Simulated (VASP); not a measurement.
# ThB2Ru3 (P6/mmm) in VASP: further runs

The runs below take ThB2Ru3 through relaxation of shape and atoms at fixed volume, single point, with PBEsol.

Program: VASP 6.6.1. These are calculated values, not measurements. Logs are shortened: lines on timing, memory, paths and dates and some standing lists are left out, and cuts for length are marked.

## 1. The crystal as given

The structure is hexagonal, space group P6/mmm (No. 191). Conventional cell: a = 5.505 Å, b = 5.505 Å, c = 3.038 Å, α = 90.00°, β = 90.00°, γ = 120.00°. Th (site symmetry 6/mmm) is surrounded by 2 Th at 3.04 Å and 12 Ru at 3.14 Å and 6 B at 3.18 Å. Around B (site symmetry -6m2) lie 6 Ru at 2.20 Å. Around Ru (site symmetry mmm) lie 4 B at 2.20 Å.

## 2. Relaxation of shape and atoms at fixed volume, PBEsol

File INCAR:

```
SYSTEM = ThB2Ru3
ALGO = Fast ; EDIFF = 1E-6
EDIFFG = -0.01 ; ENCUT = 600
GGA = PS ; IBRION = 2
ISIF = 4 ; ISMEAR = 0
LASPH = .True. ; LCHARG = .False.
LREAL = .False. ; LWAVE = .False.
NELM = 60 ; NSW = 60
PREC = Accurate ; SIGMA = 0.05
```

File KPOINTS:

```
k-points
0
Gamma
  6 6 8
  0 0 0
```

File POSCAR:

```
ThB2Ru3
1.0
    5.5050778735      0.0000000000      0.0000000000
   -2.7525389367      4.7675372883      0.0000000000
    0.0000000000      0.0000000000      3.0379675713
Th B Ru
1 2 3
Direct
    0.0000000000      0.0000000000      0.0000000000
    0.3333333333      0.6666666667      0.0000000000
    0.6666666667      0.3333333333      0.0000000000
    0.5000000000      0.0000000000      0.5000000000
    0.5000000000      0.5000000000      0.5000000000
    0.0000000000      0.5000000000      0.5000000000
```

Potentials or basis: VASP PAW PBE potentials, release 64 (Th, B, Ru_pv).

Command:

```bash
$ cat potpaw_PBE.64/Th/POTCAR potpaw_PBE.64/B/POTCAR potpaw_PBE.64/Ru_pv/POTCAR > POTCAR
$ mpirun -np 1 vasp_std > vasp.out
```

OUTCAR:

```text
SYSTEM = ThB2Ru3
   EDIFF = 1E-6
   EDIFFG = -0.01
   ENCUT = 600
   GGA = PS
   IBRION = 2
   ISIF = 4
   ISMEAR = 0
   LASPH = .True.
   LREAL = .False.
   NELM = 60
   NSW = 60
   PREC = Accurate

 ion  position               nearest neighbor table
   1  0.000  0.000  0.000-   4 3.14   4 3.14   4 3.14   4 3.14   6 3.14   6 3.14   6 3.14   6 3.14
                             5 3.14   5 3.14   5 3.14   5 3.14
   2  0.333  0.667  0.000-   6 2.20   6 2.20   4 2.20   4 2.20   5 2.20   5 2.20
   3  0.667  0.333  0.000-   6 2.20   6 2.20   4 2.20   4 2.20   5 2.20   5 2.20
   4  0.500  0.000  0.500-   2 2.20   3 2.20   2 2.20   3 2.20   5 2.75   5 2.75   6 2.75   6 2.75
                             1 3.14   1 3.14   1 3.14   1 3.14
   5  0.500  0.500  0.500-   2 2.20   3 2.20   2 2.20   3 2.20   6 2.75   6 2.75   4 2.75   4 2.75
                             1 3.14   1 3.14   1 3.14   1 3.14
   6  0.000  0.500  0.500-   2 2.20   3 2.20   2 2.20   3 2.20   5 2.75   5 2.75   4 2.75   4 2.75
                             1 3.14   1 3.14   1 3.14   1 3.14

  LATTYP: Found a hexagonal cell.
 ALAT       =     5.5050778735
 C/A-ratio  =     0.5518482465

  Lattice vectors:

 A1 = (   5.5050778735,   0.0000000000,   0.0000000000)
 A2 = (  -2.7525389367,   4.7675372883,   0.0000000000)
 A3 = (   0.0000000000,   0.0000000000,   3.0379675713)

Analysis of symmetry for initial positions (statically):
=====================================================================
 Subroutine PRICEL returns:
 Original cell was already a primitive cell.

 Routine SETGRP: Setting up the symmetry group for a
 hexagonal supercell.

 Subroutine GETGRP returns: Found 24 space group operations
 (whereof 24 operations were pure point group operations)
 out of a pool of 24 trial point group operations.

The static configuration has the point symmetry D_6h.

Analysis of symmetry for dynamics (positions and initial velocities):
=====================================================================
 Subroutine PRICEL returns:
 Original cell was already a primitive cell.

 Routine SETGRP: Setting up the symmetry group for a
 hexagonal supercell.

 Subroutine GETGRP returns: Found 24 space group operations
 (whereof 24 operations were pure point group operations)
 out of a pool of 24 trial point group operations.

The dynamic configuration has the point symmetry D_6h.

 Subroutine INISYM returns: Found 24 space group operations
 (whereof 24 operations are pure point group operations),
 and found     1 'primitive' translations

----------------------------------------------------------------------------------------

                                     Primitive cell

  volume of cell :      79.7335

  direct lattice vectors                    reciprocal lattice vectors
     5.505077874  0.000000000  0.000000000     0.181650473  0.104875950  0.000000000
    -2.752538937  4.767537288  0.000000000     0.000000000  0.209751899  0.000000000
     0.000000000  0.000000000  3.037967571     0.000000000  0.000000000  0.329167437

  length of vectors
     5.505077874  5.505077874  3.037967571     0.209751899  0.209751899  0.329167437

  position of ions in fractional coordinates (direct lattice)
     0.000000000  0.000000000  0.000000000
     0.333333333  0.666666667  0.000000000
     0.666666667  0.333333333  0.000000000
     0.500000000  0.000000000  0.500000000
     0.500000000  0.500000000  0.500000000
     1.000000000  0.500000000  0.500000000

  ion indices of the primitive-cell ions
   primitive index   ion index
                 1           1
                 2           2
                 3           3
                 4           4
                 5           5
                 6           6

----------------------------------------------------------------------------------------

 KPOINTS: k-points

Automatic generation of k-mesh.
 Grid dimensions read from file:
 generate k-points for:    6    6    8

 Generating k-lattice:

  Cartesian coordinates                     Fractional coordinates (reciprocal lattice)
     0.030275079  0.017479325  0.000000000     0.166666667 -0.000000000  0.000000000
     0.000000000  0.034958650  0.000000000     0.000000000  0.166666667  0.000000000
     0.000000000  0.000000000  0.041145930     0.000000000  0.000000000  0.125000000

  Length of vectors
     0.034958650  0.034958650  0.041145930

  Shift w.r.t. Gamma in fractional coordinates (k-lattice)
     0.000000000  0.000000000  0.000000000

 Subroutine IBZKPT returns following result:
 ===========================================

 Found     35 irreducible k-points:

 Following reciprocal coordinates:
            Coordinates               Weight
  0.000000  0.000000  0.000000      1.000000
  0.166667  0.000000  0.000000      6.000000
  0.333333  0.000000  0.000000      6.000000
  0.500000  0.000000  0.000000      3.000000
  0.166667  0.166667  0.000000      6.000000
  0.333333  0.166667  0.000000     12.000000
[... 16 lines left out ...]
  0.166667  0.000000  0.375000     12.000000
  0.333333  0.000000  0.375000     12.000000
 [... further k-points ...]
   k-points           NKPTS =     35   k-points in BZ     NKDIM =     35   number of bands    NBANDS=     36
   number of dos      NEDOS =    301   number of ions     NIONS =      6
   total plane-waves  NPLWV =  55296
   dimension x,y,z NGX =    48 NGY =   48 NGZ =   24
   dimension x,y,z NGXF=    96 NGYF=   96 NGZF=   48
   ions per type =               1   2   3
   NGX,Y,Z   is equivalent  to a cutoff of  14.50, 14.50, 13.13 a.u.
   NGXF,Y,Z  is equivalent  to a cutoff of  28.99, 28.99, 26.27 a.u.
 SYSTEM =  ThB2Ru3
   PREC   = accura    normal or accurate (medium, high low for compatibility)
   ISTART =      0    job   : 0-new  1-cont  2-samecut
   ICHARG =      2    charge: 1-file 2-atom 10-const
   ISPIN  =      1    spin polarized calculation?
   LNONCOLLINEAR =      F non collinear calculations
   LSORBIT =      F    spin-orbit coupling
   LASPH  =      T    aspherical Exc in radial PAW
   ENCUT  =  600.0 eV  44.10 Ry    6.64 a.u.  11.00 11.00  6.07*2*pi/ulx,y,z
   NELM   =     60;   NELMIN=  2; NELMDL= -5     # of ELM steps
   EDIFF  = 0.1E-05   stopping-criterion for ELM
   LREAL  =      F    real-space projection
   EDIFFG = -.1E-01   stopping-criterion for IOM
   NSW    =     60    number of steps for IOM
   IBRION =      2    ionic relax: 0-MD 1-quasi-New 2-CG
   NFREE  =      1    steps in history (QN), initial steepest desc. (CG)
   ISIF   =      4    stress and relaxation
   ISYM   =      2    0-nonsym 1-usesym 2-fastsym
   POTIM  = 0.5000    time-step for ionic-motion
   TEBEG  =    0.0;   TEEND  =   0.0 temperature during run
   PSTRESS=    0.0 pullay stress
   NELECT =      60.0000    total number of electrons
   NUPDOWN=      -1.0000    fix difference up-down
   EMIN   =  10.00;   EMAX   =-10.00  energy-range for DOS
   EFERMI =   0.00;   METHOD = LEGACY
   ISMEAR =     0;   SIGMA  =   0.05  broadening in eV -4-tet -1-fermi 0-gaus
   EFERMI_NEDOS =   21; number of points for ismear=-14 and -15
   IALGO  =     68    algorithm
   IMIX   =      4    mixing-type and parameters
     AMIX     =   0.40;   BMIX     =  1.00
     AMIX_MAG =   1.60;   BMIX_MAG =  1.00
  volume/ion in A,a.u.               =      13.29        89.68
  Fermi-wavevector in a.u.,A,eV,Ry     =   1.489058  2.813912 30.168122  2.217294
  Thomas-Fermi vector in A             =   2.602015
   LORBIT       =      0    0 simple, 1 ext, 2 COOP (PROOUT), +10 PAW based schemes
   GGA     = PS    functional components
   LHFCALC =     F    Hartree Fock is set to
   AEXX    =    0.0000 exact exchange contribution
   IVDW    =     0    specifies the selected vdW correction
   LEPSILON=     F    determine dielectric tensor
   LRPA    =     F    only Hartree local field effects (RPA)
 conjugate gradient relaxation of ions
 non-spin polarized calculation
 RMM-DIIS sequential band-by-band and
 Gauss-broadening in eV      SIGMA  =   0.05
  energy-cutoff  :      600.00
  volume of cell :       79.73
 maximum number of plane-waves:      2680
 NGX is ok and might be reduce to    48
   NGX = 21   NGY = 21   NGZ = 13

 number of electron      60.0000015 magnetization

 Free energy of the ion-electron system (eV)
  ---------------------------------------------------
  ext. energy  EPLUGINS =         0.00000000
  ---------------------------------------------------
  free energy    TOTEN  =       -55.83038217 eV

  energy without entropy =      -55.82264117  energy(sigma->0) =      -55.82651167

 E-fermi :  10.4587     XC(G=0): -13.2281

 val. band max:       10.4480285373   @ k =   0.3333   0.1667   0.0000
 cond. band min:      10.4658228844   @ k =   0.1667   0.1667   0.5000
 fundamental gap:      0.0177943471
 Fermi energy:        10.4586918550

 k-point     1 :       0.0000    0.0000    0.0000
  band No.  band energies     occupation
      1     -32.3278      2.00000
      2     -31.8750      2.00000
      3     -31.8750      2.00000
      4     -31.8187      2.00000
      5     -31.7419      2.00000
      6     -31.7419      2.00000
[... 28 lines left out ...]
     35      12.4172      0.00000
     36      12.4686      0.00000

 k-point     2 :       0.1667    0.0000    0.0000
  band No.  band energies     occupation
      1     -32.2965      2.00000
      2     -31.8878      2.00000
      3     -31.8593      2.00000
      4     -31.8142      2.00000
      5     -31.7464      2.00000
      6     -31.7419      2.00000
[... 28 lines left out ...]
     35      12.8591      0.00000
     36      13.2931      0.00000

 k-point     3 :       0.3333    0.0000    0.0000
  band No.  band energies     occupation
      1     -32.2186      2.00000
      2     -31.9277      2.00000
      3     -31.8235      2.00000
      4     -31.8025      2.00000
      5     -31.7582      2.00000
      6     -31.7419      2.00000
[... 28 lines left out ...]
     35      12.8880      0.00000
     36      13.3875      0.00000
[... 742 lines left out ...]
 k-point    23 :       0.1667    0.0000    0.3750
  band No.  band energies     occupation
      1     -32.2763      2.00000
      2     -31.9785      2.00000
      3     -31.8974      2.00000
      4     -31.8921      2.00000
      5     -31.8681      2.00000
      6     -31.8403      2.00000
[... 28 lines left out ...]
     35      12.4938      0.00000
     36      13.6039      0.00000

 k-point    24 :       0.3333    0.0000    0.3750
  band No.  band energies     occupation
      1     -32.1988      2.00000
      2     -31.9637      2.00000
      3     -31.9115      2.00000
      4     -31.9085      2.00000
      5     -31.8922      2.00000
      6     -31.8056      2.00000
[... 28 lines left out ...]
     35      12.7283      0.00000
     36      13.7762      0.00000

 [... further k-points ...]
[... 5 lines left out ...]
  --------------------------------------------------------------------------------------
  -------------------------------------------------------------------------------------
  Total       -0.3200400     -0.3200400     -0.3452203     -0.0000000      0.0000000      0.0000000
  in kB       -6.4309351     -6.4309351     -6.9369118     -0.0000000      0.0000000      0.0000000
  external PRESSURE =      -6.5995940 kB  Pullay stress =       0.0000000 kB

 VOLUME and BASIS-vectors are now :
 -----------------------------------------------------------------------------
  energy-cutoff  :      600.00
  volume of cell :       79.73
      direct lattice vectors                 reciprocal lattice vectors
     5.505077874  0.000000000  0.000000000     0.181650473  0.104875950  0.000000000
    -2.752538937  4.767537288  0.000000000     0.000000000  0.209751899  0.000000000
     0.000000000  0.000000000  3.037967571     0.000000000  0.000000000  0.329167437

 POSITION                                       TOTAL-FORCE (eV/Angst)
 -----------------------------------------------------------------------------------
      0.00000      0.00000      0.00000        -0.000000      0.000000      0.000000
     -0.00000      3.17836      0.00000         0.000000     -0.000000     -0.000000
      2.75254      1.58918      0.00000        -0.000000      0.000000      0.000000
      2.75254      0.00000      1.51898        -0.000000      0.000000      0.000000
      1.37627      2.38377      1.51898        -0.000000      0.000000      0.000000
     -1.37627      2.38377      1.51898        -0.000000      0.000000      0.000000
 -----------------------------------------------------------------------------------
    total drift:                               -0.000000      0.000000     -0.000000

  FREE ENERGIE OF THE ION-ELECTRON SYSTEM (eV)
  ---------------------------------------------------
  free  energy   TOTEN  =       -55.8303821684 eV

  energy  without entropy=      -55.8226411721  energy(sigma->0) =      -55.82651167

 reached required accuracy - stopping structural energy minimisation
```

Run time: 4.2 min. Hardware: 1 thread of Intel Xeon Platinum 8259CL at 2.50GHz (Skylake/Cascade Lake), shared host; peak memory 0.32 GiB.

Results:

```yaml
Free_energy: -55.8304 eV
Pressure_after_relaxing: -0.7 GPa
Band_gap_on_the_k_mesh: none (metal or under the smearing width)
```

Final structure:
```xyz
6
Lattice="5.5051 0.0000 0.0000 -2.7525 4.7675 0.0000 0.0000 0.0000 3.0380" Properties=species:S:1:pos:R:3 pbc="T T T"
Th    0.0000    0.0000    0.0000
B     0.0000    3.1784    0.0000
B     2.7525    1.5892    0.0000
Ru    2.7525    0.0000    1.5190
Ru    1.3763    2.3838    1.5190
Ru   -1.3763    2.3838    1.5190
```

Caveat: the relaxation stopped at its first step, so nothing moved; the PAW data sets were made with another functional, which shifts forces and pressure a little; spin-orbit coupling is left out, which moves the levels of the heavy elements.

(Continued in part 2 of 2.)
